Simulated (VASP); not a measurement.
# SrTl3 (Pm-3m) in VASP: single point with PBEsol

Aim: the single point of SrTl3 with PBEsol.

Everything below comes from runs of VASP 6.6.1. Logs are shortened: lines on timing, memory, paths and dates and some standing lists are left out, and cuts for length are marked.

### Step 1. The cell of the first run

The structure is cubic, space group Pm-3m (No. 221). Conventional cell: a = 4.944 Å, b = 4.944 Å, c = 4.944 Å, α = 90.00°, β = 90.00°, γ = 90.00°. Sr (site symmetry m-3m) has 12 Tl at 3.50 Å within 4.6 Å. Within 4.6 Å of Tl (site symmetry 4/mmm) lie 4 Sr at 3.50 Å and 8 Tl at 3.50 Å.

### Step 2. Single point, PBEsol

Contents of INCAR:

```
SYSTEM = SrTl3
PREC = Accurate ; ENCUT = 520
EDIFF = 1E-6 ; ISMEAR = -1
SIGMA = 0.15 ; LREAL = .FALSE.
LASPH = .TRUE. ; NELM = 80
ALGO = Normal ; ISIF = 2
LWAVE = .FALSE. ; LCHARG = .TRUE.
GGA = PS ; LELF = .TRUE.
LVHAR = .TRUE. ; NBANDS = 32
```

Contents of KPOINTS:

```
Automatic mesh
0
G
  5 5 5
  0 0 0
```

Contents of POSCAR:

```
SrTl3
1.0
    4.9441870000      0.0000000000      0.0000000000
    0.0000000000      4.9441870000      0.0000000000
    0.0000000000      0.0000000000      4.9441870000
Sr Tl
1 3
Direct
    0.0000000000      0.0000000000      0.0000000000
    0.0000000000      0.5000000000      0.5000000000
    0.5000000000      0.0000000000      0.5000000000
    0.5000000000      0.5000000000      0.0000000000
```

Potentials or basis: VASP PAW PBE potentials, release 64 (Sr_sv, Tl_d).

Started as:

```sh
$ cat potpaw_PBE.64/Sr_sv/POTCAR potpaw_PBE.64/Tl_d/POTCAR > POTCAR
$ mpirun -np 1 vasp_std > vasp.out
```

OUTCAR:

```text
SYSTEM = SrTl3
   PREC = Accurate
   ENCUT = 520
   EDIFF = 1E-6
   ISMEAR = -1
   LREAL = .FALSE.
   LASPH = .TRUE.
   NELM = 80
   ISIF = 2
   GGA = PS

 ion  position               nearest neighbor table
   1  0.000  0.000  0.000-   2 3.50   3 3.50   4 3.50   2 3.50   3 3.50   2 3.50   4 3.50   2 3.50
                             3 3.50   4 3.50   3 3.50   4 3.50
   2  0.000  0.500  0.500-   1 3.50   3 3.50   4 3.50   1 3.50   4 3.50   1 3.50   3 3.50   1 3.50
                             3 3.50   4 3.50   4 3.50   3 3.50
   3  0.500  0.000  0.500-   1 3.50   2 3.50   4 3.50   1 3.50   4 3.50   2 3.50   4 3.50   4 3.50
                             1 3.50   2 3.50   1 3.50   2 3.50
   4  0.500  0.500  0.000-   1 3.50   2 3.50   3 3.50   2 3.50   3 3.50   1 3.50   3 3.50   3 3.50
                             1 3.50   2 3.50   2 3.50   1 3.50

  LATTYP: Found a simple cubic cell.
 ALAT       =     4.9441870000

  Lattice vectors:

 A1 = (   4.9441870000,   0.0000000000,   0.0000000000)
 A2 = (   0.0000000000,   4.9441870000,   0.0000000000)
 A3 = (   0.0000000000,   0.0000000000,   4.9441870000)

Analysis of symmetry for initial positions (statically):
=====================================================================
 Subroutine PRICEL returns:
 Original cell was already a primitive cell.

 Routine SETGRP: Setting up the symmetry group for a
 simple cubic supercell.

 Subroutine GETGRP returns: Found 48 space group operations
 (whereof 48 operations were pure point group operations)
 out of a pool of 48 trial point group operations.

The static configuration has the point symmetry O_h .

Analysis of symmetry for dynamics (positions and initial velocities):
=====================================================================
 Subroutine PRICEL returns:
 Original cell was already a primitive cell.

 Routine SETGRP: Setting up the symmetry group for a
 simple cubic supercell.

 Subroutine GETGRP returns: Found 48 space group operations
 (whereof 48 operations were pure point group operations)
 out of a pool of 48 trial point group operations.

The dynamic configuration has the point symmetry O_h .

 Subroutine INISYM returns: Found 48 space group operations
 (whereof 48 operations are pure point group operations),
 and found     1 'primitive' translations

----------------------------------------------------------------------------------------

                                     Primitive cell

  volume of cell :     120.8606

  direct lattice vectors                    reciprocal lattice vectors
     4.944187000  0.000000000  0.000000000     0.202257722  0.000000000  0.000000000
     0.000000000  4.944187000  0.000000000     0.000000000  0.202257722  0.000000000
     0.000000000  0.000000000  4.944187000     0.000000000  0.000000000  0.202257722

  length of vectors
     4.944187000  4.944187000  4.944187000     0.202257722  0.202257722  0.202257722

  position of ions in fractional coordinates (direct lattice)
     0.000000000  0.000000000  0.000000000
     0.000000000  0.500000000  0.500000000
     0.500000000  0.000000000  0.500000000
     0.500000000  0.500000000  0.000000000

  ion indices of the primitive-cell ions
   primitive index   ion index
                 1           1
                 2           2
                 3           3
                 4           4

----------------------------------------------------------------------------------------

 KPOINTS: Automatic mesh

Automatic generation of k-mesh.
 Grid dimensions read from file:
 generate k-points for:    5    5    5

 Generating k-lattice:

  Cartesian coordinates                     Fractional coordinates (reciprocal lattice)
     0.040451544  0.000000000  0.000000000     0.200000000  0.000000000  0.000000000
     0.000000000  0.040451544  0.000000000     0.000000000  0.200000000  0.000000000
     0.000000000  0.000000000  0.040451544     0.000000000  0.000000000  0.200000000

  Length of vectors
     0.040451544  0.040451544  0.040451544

  Shift w.r.t. Gamma in fractional coordinates (k-lattice)
     0.000000000  0.000000000  0.000000000

 Subroutine IBZKPT returns following result:
 ===========================================

 Found     10 irreducible k-points:

 Following reciprocal coordinates:
            Coordinates               Weight
  0.000000  0.000000  0.000000      1.000000
  0.200000  0.000000  0.000000      6.000000
  0.400000  0.000000  0.000000      6.000000
  0.200000  0.200000  0.000000     12.000000
  0.400000  0.200000  0.000000     24.000000
  0.400000  0.400000  0.000000     12.000000
  0.200000  0.200000  0.200000      8.000000
  0.400000  0.200000  0.200000     24.000000
  0.400000  0.400000  0.200000     24.000000
  0.400000  0.400000  0.400000      8.000000
   k-points           NKPTS =     10   k-points in BZ     NKDIM =     10   number of bands    NBANDS=     32
   number of dos      NEDOS =    301   number of ions     NIONS =      4
   total plane-waves  NPLWV =  64000
   dimension x,y,z NGX =    40 NGY =   40 NGZ =   40
   dimension x,y,z NGXF=    80 NGYF=   80 NGZF=   80
   ions per type =               1   3
   NGX,Y,Z   is equivalent  to a cutoff of  13.45, 13.45, 13.45 a.u.
   NGXF,Y,Z  is equivalent  to a cutoff of  26.90, 26.90, 26.90 a.u.
 SYSTEM =  SrTl3
   PREC   = accura    normal or accurate (medium, high low for compatibility)
   ISTART =      0    job   : 0-new  1-cont  2-samecut
   ICHARG =      2    charge: 1-file 2-atom 10-const
   ISPIN  =      1    spin polarized calculation?
   LNONCOLLINEAR =      F non collinear calculations
   LSORBIT =      F    spin-orbit coupling
   LASPH  =      T    aspherical Exc in radial PAW
   ENCUT  =  520.0 eV  38.22 Ry    6.18 a.u.   9.19  9.19  9.19*2*pi/ulx,y,z
   NELM   =     80;   NELMIN=  2; NELMDL= -5     # of ELM steps
   EDIFF  = 0.1E-05   stopping-criterion for ELM
   LREAL  =      F    real-space projection
   EDIFFG = 0.1E-04   stopping-criterion for IOM
   NSW    =      0    number of steps for IOM
   IBRION =     -1    ionic relax: 0-MD 1-quasi-New 2-CG
   NFREE  =      0    steps in history (QN), initial steepest desc. (CG)
   ISIF   =      2    stress and relaxation
   ISYM   =      2    0-nonsym 1-usesym 2-fastsym
   POTIM  = 0.5000    time-step for ionic-motion
   TEBEG  =    0.0;   TEEND  =   0.0 temperature during run
   PSTRESS=    0.0 pullay stress
   NELECT =      49.0000    total number of electrons
   NUPDOWN=      -1.0000    fix difference up-down
   EMIN   =  10.00;   EMAX   =-10.00  energy-range for DOS
   EFERMI =   0.00;   METHOD = LEGACY
   ISMEAR =    -1;   SIGMA  =   0.15  broadening in eV -4-tet -1-fermi 0-gaus
   EFERMI_NEDOS =   21; number of points for ismear=-14 and -15
   IALGO  =     38    algorithm
   IMIX   =      4    mixing-type and parameters
     AMIX     =   0.40;   BMIX     =  1.00
     AMIX_MAG =   1.60;   BMIX_MAG =  1.00
  volume/ion in A,a.u.               =      30.22       203.90
  Fermi-wavevector in a.u.,A,eV,Ry     =   1.211654  2.289694 19.974788  1.468106
  Thomas-Fermi vector in A             =   2.347163
   LORBIT       =      0    0 simple, 1 ext, 2 COOP (PROOUT), +10 PAW based schemes
   GGA     = PS    functional components
   LHFCALC =     F    Hartree Fock is set to
   AEXX    =    0.0000 exact exchange contribution
   IVDW    =     0    specifies the selected vdW correction
   LEPSILON=     F    determine dielectric tensor
   LRPA    =     F    only Hartree local field effects (RPA)
 non-spin polarized calculation
  energy-cutoff  :      520.00
  volume of cell :      120.86
 maximum number of plane-waves:      3271
 NGX is ok and might be reduce to    40
   NGX = 19   NGY = 19   NGZ = 19

 number of electron      48.9999999 magnetization

 Free energy of the ion-electron system (eV)
  ---------------------------------------------------
  ext. energy  EPLUGINS =         0.00000000
  ---------------------------------------------------
  free energy    TOTEN  =       -11.00003703 eV

  energy without entropy =      -10.81591311  energy(sigma->0) =      -10.90797507

 E-fermi :   5.2487     XC(G=0):  -9.9539

 val. band max:        5.1801550132   @ k =   0.4000   0.2000   0.0000
 cond. band min:       5.4303231807   @ k =   0.4000   0.4000   0.2000
 fundamental gap:      0.2501681675
 Fermi energy:         5.2487108761

 k-point     1 :       0.0000    0.0000    0.0000
  band No.  band energies     occupation
      1     -30.2320      2.00000
      2     -12.3001      2.00000
      3     -12.3001      2.00000
      4     -12.3001      2.00000
      5      -6.3512      2.00000
      6      -6.3512      2.00000
[... 24 lines left out ...]
     31       9.0071      0.00000
     32       9.0072      0.00000

 k-point     2 :       0.2000    0.0000    0.0000
  band No.  band energies     occupation
      1     -30.2317      2.00000
      2     -12.3187      2.00000
      3     -12.3019      2.00000
      4     -12.3019      2.00000
      5      -6.3365      2.00000
      6      -6.2927      2.00000
[... 24 lines left out ...]
     31       9.6988      0.00000
     32      10.4382      0.00000

 k-point     3 :       0.4000    0.0000    0.0000
  band No.  band energies     occupation
      1     -30.2312      2.00000
      2     -12.3482      2.00000
      3     -12.3048      2.00000
      4     -12.3048      2.00000
      5      -6.3096      2.00000
      6      -6.1886      2.00000
[... 24 lines left out ...]
     31       9.5119      0.00000
     32      10.0306      0.00000

 k-point     4 :       0.2000    0.2000    0.0000
  band No.  band energies     occupation
      1     -30.2314      2.00000
      2     -12.3222      2.00000
      3     -12.3142      2.00000
      4     -12.3036      2.00000
      5      -6.2958      2.00000
      6      -6.2841      2.00000
[... 164 lines left out ...]
     31      10.0850      0.00000
     32      10.5192      0.00000

 k-point     9 :       0.4000    0.4000    0.2000
  band No.  band energies     occupation
      1     -30.2303      2.00000
      2     -12.3358      2.00000
      3     -12.3323      2.00000
      4     -12.3151      2.00000
      5      -6.2189      2.00000
      6      -6.1766      2.00000
[... 24 lines left out ...]
     31      10.1350      0.00000
     32      10.2653      0.00000

 k-point    10 :       0.4000    0.4000    0.4000
  band No.  band energies     occupation
      1     -30.2300      2.00000
      2     -12.3300      2.00000
      3     -12.3256      2.00000
      4     -12.3256      2.00000
      5      -6.2420      2.00000
      6      -6.2245      2.00000
[... 24 lines left out ...]
     31      10.0018      0.00000
     32      10.5314      0.00000

------------------------ aborting loop because EDIFF is reached ----------------------------------------

  FORCE on cell =-STRESS in cart. coord.  units (eV):
  Direction    XX          YY          ZZ          XY          YZ          ZX
  --------------------------------------------------------------------------------------
  -------------------------------------------------------------------------------------
  Total       -0.8341090     -0.8341090     -0.8341090      0.0000000      0.0000000     -0.0000000
  in kB      -11.0572911    -11.0572911    -11.0572911      0.0000000      0.0000000     -0.0000000
  external PRESSURE =     -11.0572911 kB  Pullay stress =       0.0000000 kB

 VOLUME and BASIS-vectors are now :
 -----------------------------------------------------------------------------
  energy-cutoff  :      520.00
  volume of cell :      120.86
      direct lattice vectors                 reciprocal lattice vectors
     4.944187000  0.000000000  0.000000000     0.202257722  0.000000000  0.000000000
     0.000000000  4.944187000  0.000000000     0.000000000  0.202257722  0.000000000
     0.000000000  0.000000000  4.944187000     0.000000000  0.000000000  0.202257722

 POSITION                                       TOTAL-FORCE (eV/Angst)
 -----------------------------------------------------------------------------------
      0.00000      0.00000      0.00000         0.000000      0.000000      0.000000
      0.00000      2.47209      2.47209         0.000000      0.000000      0.000000
      2.47209      0.00000      2.47209         0.000000      0.000000      0.000000
      2.47209      2.47209      0.00000         0.000000      0.000000      0.000000
 -----------------------------------------------------------------------------------
    total drift:                               -0.000000     -0.000000     -0.000000

  FREE ENERGIE OF THE ION-ELECTRON SYSTEM (eV)
  ---------------------------------------------------
  free  energy   TOTEN  =       -11.0000370344 eV

  energy  without entropy=      -10.8159131062  energy(sigma->0) =      -10.90797507
```

Run time: 39 s. Hardware: 1 thread of Intel Xeon Platinum 8259CL at 2.50GHz (Skylake/Cascade Lake), shared host; peak memory 0.26 GiB.

Results:

| Quantity | Value |
| --- | --- |
| Free energy | -11.0000 eV |
| Pressure | -1.1 GPa |
| Band gap on the k mesh | zero (an odd number of electrons rules out a gap without spin polarisation) |

Caveat: the PAW data sets were made with another functional, which shifts forces and pressure a little; spin-orbit coupling is left out, which moves the levels of the heavy elements.

The gap in the log of VASP goes by the Fermi energy; the results here count the filled bands.